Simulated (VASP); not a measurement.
# Si30O (a cell with a defect) in VASP: notebook, part 2 of 2

VASP 6.6.1. Earlier steps stand in the parts before.

## (3) Single point, PBE

INCAR reads:

```
SYSTEM = Si30O
ALGO     = Normal         ! electronic algorithm
EDIFF    = 1E-6           ! SCF threshold, eV
ENCUT    = 520            ! plane-wave cutoff, eV
GGA      = PE             ! functional
GGA_COMPAT= .False.      
ISIF     = 2              ! what is computed and relaxed
ISMEAR   = 0              ! smearing method
LASPH    = .True.         ! aspherical terms in the spheres
LCHARG   = .True.         ! write CHGCAR
LELF     = .True.         ! ELF
LREAL    = Auto         
LVHAR    = .True.       
LWAVE    = .False.        ! write WAVECAR
NBANDS   = 84             ! bands
NELECT   = 124.0        
NELM     = 120            ! most SCF steps
PREC     = Accurate       ! precision mode
SIGMA    = 0.01           ! smearing width, eV
```

KPOINTS reads:

```
Automatic mesh
0
Gamma
  1 1 1
  0.25 0.25 0.25
```

POSCAR reads:

```
Si30O
1.0
   -5.4697269700      5.4697269700      5.4697269700
    5.4697269700     -5.4697269700      5.4697269700
    5.4697269700      5.4697269700     -5.4697269700
Si O
30 1
Direct
   -0.0030880138     -0.0020537694      0.2453134997
   -0.0029792762      0.2450201105     -0.0014697880
   -0.0044596030      0.4998299023      0.7498027704
   -0.0043214194      0.7496015920      0.5005002201
    0.2451823488     -0.0024459824     -0.0019706863
    0.2518778087      0.2529039035      0.7548713111
    0.2517215227      0.7545608677      0.2531466215
    0.4990469893      0.0018869544      0.7473998542
    0.5109956961      0.2831346331      0.5001741512
    0.5111816375      0.4998558424      0.2830976147
    0.4987665753      0.7467267194      0.0018352480
    0.7474382477      0.0020808011      0.5002976105
    0.7459279470      0.2501005260      0.2506772900
    0.7474500724      0.4998825763      0.0025466705
    0.7275593770      0.7163799036      0.7168251337
   -0.0014340712      0.0027243298      0.5001229135
   -0.0163948195      0.2385457718      0.2390373496
   -0.0014302580      0.4997036007      0.0030511398
   -0.0050870695      0.7468889450      0.7474154045
    0.2557774878      0.0172766692      0.2556746508
    0.2557870878      0.2552351065      0.0176066715
    0.2449063357      0.4997945084      0.7615772464
    0.2450841892      0.7617922792      0.5003911431
    0.4956599211     -0.0030048425     -0.0026455762
    0.5005461719      0.2620693601      0.7448237019
    0.5003557774      0.7444567724      0.2621614975
    0.7383477838     -0.0178317030      0.7381486325
    0.7479833493      0.2528233103      0.5003309519
    0.7484489481      0.4998708709      0.2534957622
    0.7383028344      0.7376449330     -0.0174042810
    0.5612458158      0.4996807876      0.5001288306
```

Potentials or basis: VASP PAW PBE potentials, release 64 (Si, O).

On the command line:

```bash
> cat potpaw_PBE.64/Si/POTCAR potpaw_PBE.64/O/POTCAR > POTCAR
> mpirun -np 1 vasp_std > vasp.out
```

OUTCAR:

```text
SYSTEM = Si30O
   EDIFF = 1E-6
   ENCUT = 520
   GGA = PE
   ISIF = 2
   ISMEAR = 0
   LASPH = .True.
   LREAL = Auto
   NELECT = 124.0
   NELM = 120
   PREC = Accurate

 ion  position               nearest neighbor table
   1  0.997  0.998  0.245-  17 2.34  20 2.36  16 2.39  30 2.47
   2  0.997  0.245  0.999-  17 2.34  21 2.36  18 2.39  27 2.47
   3  0.996  0.500  0.750-  22 2.33  28 2.35  19 2.35  18 2.39
   4  0.996  0.750  0.501-  23 2.33  29 2.35  19 2.35  16 2.39
   5  0.245  0.998  0.998-  20 2.35  21 2.35  19 2.37  24 2.38
   6  0.252  0.253  0.755-  22 2.34  25 2.36  16 2.39  21 2.47
[... 8 lines left out ...]
  15  0.728  0.716  0.717-  31 1.95  19 2.36  27 2.42  30 2.42
  16  0.999  0.003  0.500-  12 2.38   4 2.39   1 2.39   6 2.39
  17  0.984  0.239  0.239-  13 2.33   1 2.34   2 2.34
  18  0.999  0.500  0.003-  14 2.38   3 2.39   2 2.39   7 2.39
  19  0.995  0.747  0.747-   3 2.35   4 2.35  15 2.36   5 2.37
  20  0.256  0.017  0.256-   5 2.35   1 2.36   9 2.42   7 2.47
  21  0.256  0.255  0.018-   5 2.35   2 2.36  10 2.42   6 2.47
  22  0.245  0.500  0.762-   3 2.33   6 2.34  11 2.34
  23  0.245  0.762  0.500-   4 2.33   8 2.34   7 2.34
  24  0.496  0.997  0.997-   5 2.38  13 2.39   8 2.39  11 2.40
  25  0.501  0.262  0.745-  14 2.35   6 2.36   9 2.42   8 2.47
  26  0.500  0.744  0.262-  12 2.35   7 2.36  10 2.42  11 2.47
  27  0.738  0.982  0.738-  12 2.35   8 2.36  15 2.42   2 2.47
  28  0.748  0.253  0.500-   3 2.35  13 2.35   9 2.36  12 2.37
  29  0.748  0.500  0.253-   4 2.35  13 2.35  10 2.36  14 2.37
  30  0.738  0.738  0.983-  14 2.35  11 2.36  15 2.42   1 2.47
  31  0.561  0.500  0.500-   9 1.95  15 1.95  10 1.95

  LATTYP: Found a body centered cubic cell.
 ALAT       =    10.9394539400

  Lattice vectors:

 A1 = (  -5.4697269700,   5.4697269700,   5.4697269700)
 A2 = (   5.4697269700,  -5.4697269700,   5.4697269700)
 A3 = (   5.4697269700,   5.4697269700,  -5.4697269700)

Analysis of symmetry for initial positions (statically):
=====================================================================
[... 182 lines left out ...]
   LORBIT       =      0    0 simple, 1 ext, 2 COOP (PROOUT), +10 PAW based schemes
   GGA     = PE    functional components
   LHFCALC =     F    Hartree Fock is set to
   AEXX    =    0.0000 exact exchange contribution
   IVDW    =     0    specifies the selected vdW correction
   LEPSILON=     F    determine dielectric tensor
   LRPA    =     F    only Hartree local field effects (RPA)
 non-spin polarized calculation
 Gauss-broadening in eV      SIGMA  =   0.01
  energy-cutoff  :      520.00
  volume of cell :      654.57
 maximum number of plane-waves:     17604
 NGX is ok and might be reduce to    70
   NGX = 35   NGY = 35   NGZ = 35

 number of electron     123.9999998 magnetization

 Free energy of the ion-electron system (eV)
  ---------------------------------------------------
  ext. energy  EPLUGINS =         0.00000000
  ---------------------------------------------------
  free energy    TOTEN  =      -174.78854088 eV

  energy without entropy =     -174.78854088  energy(sigma->0) =     -174.78854088

 E-fermi :   4.5788     XC(G=0):  -9.0448

 val. band max:        4.5313733642   @ k =   0.2500   0.2500   0.2500
 cond. band min:       5.3241253809   @ k =   0.2500   0.2500   0.2500
 fundamental gap:      0.7927520167
 Fermi energy:         4.5787713061

 k-point     1 :       0.2500    0.2500    0.2500
  band No.  band energies     occupation
      1     -15.2590      2.00000
      2      -5.7977      2.00000
      3      -5.7973      2.00000
      4      -5.7107      2.00000
      5      -5.3187      2.00000
      6      -4.4042      2.00000
[... 66 lines left out ...]
     73       6.9810      0.00000
     74       6.9827      0.00000
 [bands above 74 left out]

------------------------ aborting loop because EDIFF is reached ----------------------------------------

  FORCE on cell =-STRESS in cart. coord.  units (eV):
  Direction    XX          YY          ZZ          XY          YZ          ZX
  --------------------------------------------------------------------------------------
  -------------------------------------------------------------------------------------
  Total      -26.4755143    -26.4770621    -26.4676341     -6.1173799      6.1051553     -6.0856370
  in kB      -64.8034385    -64.8072272    -64.7841504    -14.9733541     14.9434324    -14.8956579
  external PRESSURE =     -64.7982720 kB  Pullay stress =       0.0000000 kB

 VOLUME and BASIS-vectors are now :
 -----------------------------------------------------------------------------
  energy-cutoff  :      520.00
  volume of cell :      654.57
      direct lattice vectors                 reciprocal lattice vectors
    -5.469726970  5.469726970  5.469726970     0.000000000  0.091412241  0.091412241
     5.469726970 -5.469726970  5.469726970     0.091412241  0.000000000  0.091412241
     5.469726970  5.469726970 -5.469726970     0.091412241  0.091412241  0.000000000

 POSITION                                       TOTAL-FORCE (eV/Angst)
 -----------------------------------------------------------------------------------
      1.34745      1.33614      9.56953         0.007656     -0.010503      0.025524
      1.34845      9.57493      1.33194         0.002288      0.024683     -0.011745
      1.38982      6.81262      4.07805        -0.002363      0.000660      0.004162
      1.39163      4.08357      6.80861        -0.003095      0.004367     -0.000662
      9.57422      1.34368      1.33848         0.016423     -0.007375      0.001162
      4.13455      4.12333     -1.36792         0.007489     -0.001956      0.008984
[... 23 lines left out ...]
      5.37093      5.37813      2.69850         0.020769     -0.011642      0.002917
      2.39882      3.07231      3.06741         0.007348     -0.003072     -0.000170
 -----------------------------------------------------------------------------------
    total drift:                               -0.008831      0.011010      0.000959

  FREE ENERGIE OF THE ION-ELECTRON SYSTEM (eV)
  ---------------------------------------------------
  free  energy   TOTEN  =      -174.7885408821 eV

  energy  without entropy=     -174.7885408821  energy(sigma->0) =     -174.78854088
```

OSZICAR:

```text
N       E                     dE             d eps       ncg     rms          rms(c)
DAV:   1     0.337336640109E+03    0.33734E+03   -0.46847E+04   168   0.121E+03
DAV:   2    -0.139932759317E+03   -0.47727E+03   -0.45191E+03   204   0.184E+02
DAV:   3    -0.177146419561E+03   -0.37214E+02   -0.36493E+02   208   0.472E+01
DAV:   4    -0.178156365113E+03   -0.10099E+01   -0.10033E+01   208   0.918E+00
DAV:   5    -0.178183161471E+03   -0.26796E-01   -0.26760E-01   216   0.153E+00    0.190E+01
DAV:   6    -0.175572727379E+03    0.26104E+01   -0.59457E+00   184   0.711E+00    0.113E+01
DAV:   7    -0.174794457976E+03    0.77827E+00   -0.19276E+00   208   0.444E+00    0.384E+00
DAV:   8    -0.174795157013E+03   -0.69904E-03   -0.72745E-01   200   0.215E+00    0.125E+00
DAV:   9    -0.174787173130E+03    0.79839E-02   -0.16045E-01   232   0.163E+00    0.652E-01
DAV:  10    -0.174785625898E+03    0.15472E-02   -0.49627E-02   200   0.820E-01    0.259E-01
DAV:  11    -0.174788347314E+03   -0.27214E-02   -0.18680E-02   200   0.312E-01    0.184E-01
DAV:  12    -0.174788439485E+03   -0.92171E-04   -0.49060E-03   224   0.226E-01    0.107E-01
DAV:  13    -0.174788519621E+03   -0.80136E-04   -0.12116E-03   184   0.114E-01    0.426E-02
DAV:  14    -0.174788535634E+03   -0.16012E-04   -0.30865E-04   184   0.403E-02    0.128E-02
DAV:  15    -0.174788540234E+03   -0.46003E-05   -0.20392E-05   224   0.129E-02    0.543E-03
DAV:  16    -0.174788540882E+03   -0.64823E-06   -0.31920E-06   184   0.453E-03
   1 F= -.17478854E+03 E0= -.17478854E+03  d E =-.987911E-12
```

Wall time 3.8 min (1 thread of Intel Xeon 8481C, shared host); peak memory 0.66 GiB.

What came out:

- Free energy: -174.7885 eV
- Largest force: 0.029 eV/Å

Forces on the atoms (eV/Å):
```
Si   0.008 -0.011  0.026
Si   0.002  0.025 -0.012
Si  -0.002  0.001  0.004
Si  -0.003  0.004 -0.001
Si   0.016 -0.007  0.001
Si   0.007 -0.002  0.009
Si   0.009  0.023 -0.003
Si  -0.022 -0.010 -0.009
Si  -0.016  0.017  0.004
Si  -0.010  0.004  0.006
Si  -0.013 -0.007 -0.003
Si  -0.002 -0.005 -0.008
Si   0.005  0.007  0.003
Si  -0.003  0.004  0.001
Si  -0.007  0.017  0.013
Si  -0.010  0.016 -0.007
Si  -0.013 -0.009 -0.012
Si  -0.006 -0.013  0.013
Si  -0.006  0.004  0.007
Si   0.010  0.003 -0.010
Si   0.004 -0.011  0.006
Si   0.014 -0.004 -0.012
Si   0.010 -0.011  0.002
Si  -0.006  0.017  0.012
Si  -0.005 -0.012 -0.017
Si  -0.005 -0.007 -0.007
Si   0.023  0.000 -0.004
Si  -0.005  0.000 -0.003
Si  -0.002 -0.021  0.001
Si   0.021 -0.012  0.003
O    0.007 -0.003  0.000
```

Caveat: the k points lie up to 0.81 Å⁻¹ apart, too coarse for converged energies, forces and pressures; the cell carries a net charge on a neutralising background, which shifts energy and pressure; the cell is charged against a uniform background, so pressure and absolute levels hang on convention.
